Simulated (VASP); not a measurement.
# SiGe (P6_3mc) in VASP: further runs

The runs below take SiGe through single point, electron localisation function, with revPBE+D3(BJ), vdW-DF-cx.

All numbers are computed with VASP 6.6.1; they aren't measurements. Logs are shortened: lines on timing, memory, paths and dates and some standing lists are left out, and cuts for length are marked.

**1. Starting point**

Symmetry: P6_3mc, No. 186, hexagonal system. The conventional cell has a = 3.904 Å, b = 3.904 Å, c = 6.451 Å, α = 90.00°, β = 90.00°, γ = 120.00°. Around Ge (site symmetry 3m) lie 4 Si at 2.40 to 2.41 Å. Si (site symmetry 3m) is surrounded by 4 Ge at 2.40 to 2.41 Å.

The cell comes from a database or a generator and needn't be the stable form of this composition.

**2. Single point, revPBE+D3(BJ) (volume scaled by 0.92)**

The input, run.py:

```python
from ase.calculators.vasp import Vasp
from ase.dft.bandgap import bandgap
from ase.spacegroup import crystal

atoms = crystal(
    ['Ge', 'Si'],
    basis=[[0.3333333333, 0.6666666667, 0.000392], [0.3333333333, 0.6666666667, 0.374607]],
    spacegroup=186,
    setting=1,
    cellpar=[3.79742571, 3.79742571, 6.27395947, 90.0, 90.0, 120.0],
    primitive_cell=True,
)
calc = Vasp(
    directory='calc',
    xc='revpbe',
    pp='PBE',
    setups='recommended',
    prec='Accurate',
    encut=520,
    ediff=1e-06,
    ismear=-1,
    sigma=0.02,
    lreal=False,
    lasph=True,
    nelm=100,
    algo='Fast',
    isif=2,
    lwave=False,
    lcharg=False,
    ivdw=12,
    kpts=[8, 8, 4],
    gamma=True,
    nbands=26,
)
atoms.calc = calc

print('energy (eV):', atoms.get_potential_energy())
print('free energy (eV):', atoms.get_potential_energy(force_consistent=True))
print('forces (eV/A):')
print(atoms.get_forces())
print('stress (eV/A^3, Voigt):', atoms.get_stress())
print('Fermi level (eV):', calc.get_fermi_level())
gap, top, bottom = bandgap(calc)
print('band gap (eV):', gap, 'from (spin, k, band)', top, 'to', bottom)
```

Potentials or basis: VASP PAW PBE potentials, release 64 (Ge_d, Si).

Started as:

```console
> python run.py
```

Output:

```text
energy (eV): -20.94892239
free energy (eV): -20.94892308
forces (eV/A):
[[ 0.          0.          0.06497998]
 [-0.         -0.          0.06497998]
 [ 0.         -0.         -0.06497998]
 [-0.          0.         -0.06497998]]
stress (eV/A^3, Voigt): [-0.04093734 -0.04093734 -0.04068069 -0.          0.         -0.        ]
Fermi level (eV): 6.73896399
band gap (eV): 0.34279999999999955 from (spin, k, band) (0, np.int64(0), np.int64(17)) to (0, np.int64(4), np.int64(18))
```

OUTCAR:

```text
ENCUT = 520.000000
   EDIFF = 1.00e-06
   GGA = RE
   PREC = Accurate
   ISIF = 2
   ISMEAR = -1
   NELM = 100
   IVDW = 12
   LASPH = .TRUE.
   LREAL = .FALSE.
 IVDW          = 12

 ion  position               nearest neighbor table
   1  0.333  0.667  0.000-   4 2.33   4 2.33   4 2.33   3 2.35
   2  0.667  0.333  0.500-   3 2.33   3 2.33   3 2.33   4 2.35
   3  0.333  0.667  0.375-   2 2.33   2 2.33   2 2.33   1 2.35
   4  0.667  0.333  0.875-   1 2.33   1 2.33   1 2.33   2 2.35

  LATTYP: Found a hexagonal cell.
 ALAT       =     3.7974257100
 C/A-ratio  =     1.6521612137

  Lattice vectors:

 A1 = (   3.7974257100,   0.0000000000,   0.0000000000)
 A2 = (  -1.8987128550,   3.2886671338,   0.0000000000)
 A3 = (   0.0000000000,   0.0000000000,   6.2739594700)

Analysis of symmetry for initial positions (statically):
=====================================================================
 Subroutine PRICEL returns:
 Original cell was already a primitive cell.

 Routine SETGRP: Setting up the symmetry group for a
 hexagonal supercell.

 Subroutine GETGRP returns: Found 12 space group operations
 (whereof  6 operations were pure point group operations)
 out of a pool of 24 trial point group operations.

The static configuration has the point symmetry C_3v.
 The point group associated with its full space group is C_6v.

Analysis of symmetry for dynamics (positions and initial velocities):
=====================================================================
 Subroutine PRICEL returns:
 Original cell was already a primitive cell.

 Routine SETGRP: Setting up the symmetry group for a
 hexagonal supercell.

 Subroutine GETGRP returns: Found 12 space group operations
 (whereof  6 operations were pure point group operations)
 out of a pool of 24 trial point group operations.

The dynamic configuration has the point symmetry C_3v.
 The point group associated with its full space group is C_6v.

 Subroutine INISYM returns: Found 12 space group operations
 (whereof  6 operations are pure point group operations),
 and found     1 'primitive' translations

----------------------------------------------------------------------------------------

                                     Primitive cell

  volume of cell :      78.3521

  direct lattice vectors                    reciprocal lattice vectors
     3.797425710  0.000000000  0.000000000     0.263336291  0.152037278  0.000000000
    -1.898712855  3.288667134  0.000000000     0.000000000  0.304074556  0.000000000
     0.000000000  0.000000000  6.273959470     0.000000000  0.000000000  0.159388980

  length of vectors
     3.797425710  3.797425710  6.273959470     0.304074556  0.304074556  0.159388980

  position of ions in fractional coordinates (direct lattice)
     0.333333333  0.666666667  0.000392000
     0.666666667  0.333333333  0.500392000
     0.333333333  0.666666667  0.374607000
     0.666666667  0.333333333  0.874607000

  ion indices of the primitive-cell ions
   primitive index   ion index
                 1           1
                 2           2
                 3           3
                 4           4

----------------------------------------------------------------------------------------

 KPOINTS: KPOINTS created by Atomic Simulation Env

Automatic generation of k-mesh.
 Grid dimensions read from file:
[... 23 lines left out ...]
  0.125000  0.000000  0.000000      6.000000
  0.250000  0.000000  0.000000      6.000000
  0.375000  0.000000  0.000000      6.000000
  0.500000  0.000000  0.000000      3.000000
  0.125000  0.125000  0.000000      6.000000
[... 16 lines left out ...]
  0.250000  0.000000  0.500000      6.000000
  0.375000  0.000000  0.500000      6.000000
 [... further k-points ...]
   k-points           NKPTS =     30   k-points in BZ     NKDIM =     30   number of bands    NBANDS=     26
   number of dos      NEDOS =    301   number of ions     NIONS =      4
   total plane-waves  NPLWV =  37632
   dimension x,y,z NGX =    28 NGY =   28 NGZ =   48
   dimension x,y,z NGXF=    56 NGYF=   56 NGZF=   96
   ions per type =               2   2
   NGX,Y,Z   is equivalent  to a cutoff of  12.26, 12.26, 12.72 a.u.
   NGXF,Y,Z  is equivalent  to a cutoff of  24.52, 24.52, 25.44 a.u.
 SYSTEM =  unknown system
   PREC   = accura    normal or accurate (medium, high low for compatibility)
   ISTART =      0    job   : 0-new  1-cont  2-samecut
   ICHARG =      2    charge: 1-file 2-atom 10-const
   ISPIN  =      1    spin polarized calculation?
   LNONCOLLINEAR =      F non collinear calculations
   LSORBIT =      F    spin-orbit coupling
   LASPH  =      T    aspherical Exc in radial PAW
   ENCUT  =  520.0 eV  38.22 Ry    6.18 a.u.   7.06  7.06 11.67*2*pi/ulx,y,z
   NELM   =    100;   NELMIN=  2; NELMDL= -5     # of ELM steps
   EDIFF  = 0.1E-05   stopping-criterion for ELM
   LREAL  =      F    real-space projection
   EDIFFG = 0.1E-04   stopping-criterion for IOM
   NSW    =      0    number of steps for IOM
   IBRION =     -1    ionic relax: 0-MD 1-quasi-New 2-CG
   NFREE  =      0    steps in history (QN), initial steepest desc. (CG)
   ISIF   =      2    stress and relaxation
   ISYM   =      2    0-nonsym 1-usesym 2-fastsym
   POTIM  = 0.5000    time-step for ionic-motion
   TEBEG  =    0.0;   TEEND  =   0.0 temperature during run
   PSTRESS=    0.0 pullay stress
   NELECT =      36.0000    total number of electrons
   NUPDOWN=      -1.0000    fix difference up-down
   EMIN   =  10.00;   EMAX   =-10.00  energy-range for DOS
   EFERMI =   0.00;   METHOD = LEGACY
   ISMEAR =    -1;   SIGMA  =   0.02  broadening in eV -4-tet -1-fermi 0-gaus
   EFERMI_NEDOS =   21; number of points for ismear=-14 and -15
   IALGO  =     68    algorithm
   IMIX   =      4    mixing-type and parameters
     AMIX     =   0.40;   BMIX     =  1.00
     AMIX_MAG =   1.60;   BMIX_MAG =  1.00
  volume/ion in A,a.u.               =      19.59       132.19
  Fermi-wavevector in a.u.,A,eV,Ry     =   1.263258  2.387211 21.712457  1.595821
  Thomas-Fermi vector in A             =   2.396624
   LORBIT       =      0    0 simple, 1 ext, 2 COOP (PROOUT), +10 PAW based schemes
   GGA     = RE    functional components
   LHFCALC =     F    Hartree Fock is set to
   AEXX    =    0.0000 exact exchange contribution
   IVDW    =    12    specifies the selected vdW correction
   LEPSILON=     F    determine dielectric tensor
   LRPA    =     F    only Hartree local field effects (RPA)
 non-spin polarized calculation
 RMM-DIIS sequential band-by-band and
  energy-cutoff  :      520.00
  volume of cell :       78.35
 maximum number of plane-waves:      2128
   NGX = 15   NGY = 15   NGZ = 23

 number of electron      36.0000033 magnetization

 Free energy of the ion-electron system (eV)
  ---------------------------------------------------
  ext. energy  EPLUGINS =         0.00000000
  ---------------------------------------------------
  free energy    TOTEN  =       -18.37601821 eV

  energy without entropy =      -18.37601682  energy(sigma->0) =      -18.37601752

 E-fermi :   6.7390     XC(G=0):  -9.9724

 val. band max:        6.5716243326   @ k =   0.0000   0.0000   0.0000
 cond. band min:       6.9144308447   @ k =   0.5000   0.0000   0.0000
 fundamental gap:      0.3428065122
 Fermi energy:         6.7389639897

 k-point     1 :       0.0000    0.0000    0.0000
  band No.  band energies     occupation
      1     -18.1074      2.00000
      2     -18.1072      2.00000
      3     -18.1032      2.00000
      4     -18.1032      2.00000
      5     -18.0994      2.00000
      6     -18.0994      2.00000
[... 685 lines left out ...]
     25      14.5805      0.00000
     26      14.5808      0.00000

 [... further k-points ...]

------------------------ aborting loop because EDIFF is reached ----------------------------------------

 Edisp (eV)   -2.57290

 E8    (eV) :    -1.7961

  FORCE on cell =-STRESS in cart. coord.  units (eV):
  Direction    XX          YY          ZZ          XY          YZ          ZX
  --------------------------------------------------------------------------------------
  -------------------------------------------------------------------------------------
  Total       3.20753     3.20753     3.18742     0.00000     0.00000    -0.00000
  in kB      65.58884    65.58884    65.17765     0.00000     0.00000    -0.00000
  external pressure =       65.45 kB  Pullay stress =        0.00 kB

 VOLUME and BASIS-vectors are now :
 -----------------------------------------------------------------------------
  energy-cutoff  :      520.00
  volume of cell :       78.35
      direct lattice vectors                 reciprocal lattice vectors
     3.797425710  0.000000000  0.000000000     0.263336291  0.152037278  0.000000000
    -1.898712855  3.288667134  0.000000000     0.000000000  0.304074556  0.000000000
     0.000000000  0.000000000  6.273959470     0.000000000  0.000000000  0.159388980

 POSITION                                       TOTAL-FORCE (eV/Angst)
 -----------------------------------------------------------------------------------
     -0.00000      2.19244      0.00246         0.000000      0.000000      0.064980
      1.89871      1.09622      3.13944        -0.000000     -0.000000      0.064980
     -0.00000      2.19244      2.35027         0.000000     -0.000000     -0.064980
      1.89871      1.09622      5.48725        -0.000000      0.000000     -0.064980
 -----------------------------------------------------------------------------------
    total drift:                               -0.000000     -0.000001     -0.000873

  FREE ENERGIE OF THE ION-ELECTRON SYSTEM (eV)
  ---------------------------------------------------
  free  energy   TOTEN  =       -20.9489230813 eV

  energy  without entropy=      -20.9489216912  energy(sigma->0) =      -20.94892239
```

INCAR:

```text
ENCUT = 520.000000
SIGMA = 0.020000
EDIFF = 1.00e-06
ALGO = Fast
GGA = RE
PREC = Accurate
ISIF = 2
ISMEAR = -1
NBANDS = 26
NELM = 100
IVDW = 12
LASPH = .TRUE.
LCHARG = .FALSE.
LWAVE = .FALSE.
LREAL = .FALSE.
```

Run time: 56 s. Hardware: 1 thread of AMD EPYC 7R13 (Zen 3), shared host; peak memory 0.18 GiB.

Results:

- Free energy: -20.9489 eV
- Pressure: 6.5 GPa
- Largest force: 0.065 eV/Å
- Band gap on the k mesh: 0.34 eV, indirect (least direct gap 0.75 eV)
- Dispersion energy per atom: -0.643 eV

Forces in eV/Å, atoms in the order of the input:
```
Ge   0.000  0.000  0.065
Ge   0.000  0.000  0.065
Si   0.000  0.000 -0.065
Si   0.000  0.000 -0.065
```

Caveat: the PAW data sets were made with another functional, which shifts forces and pressure a little. A k mesh can miss the band edges.

[end of part 1 of 2]
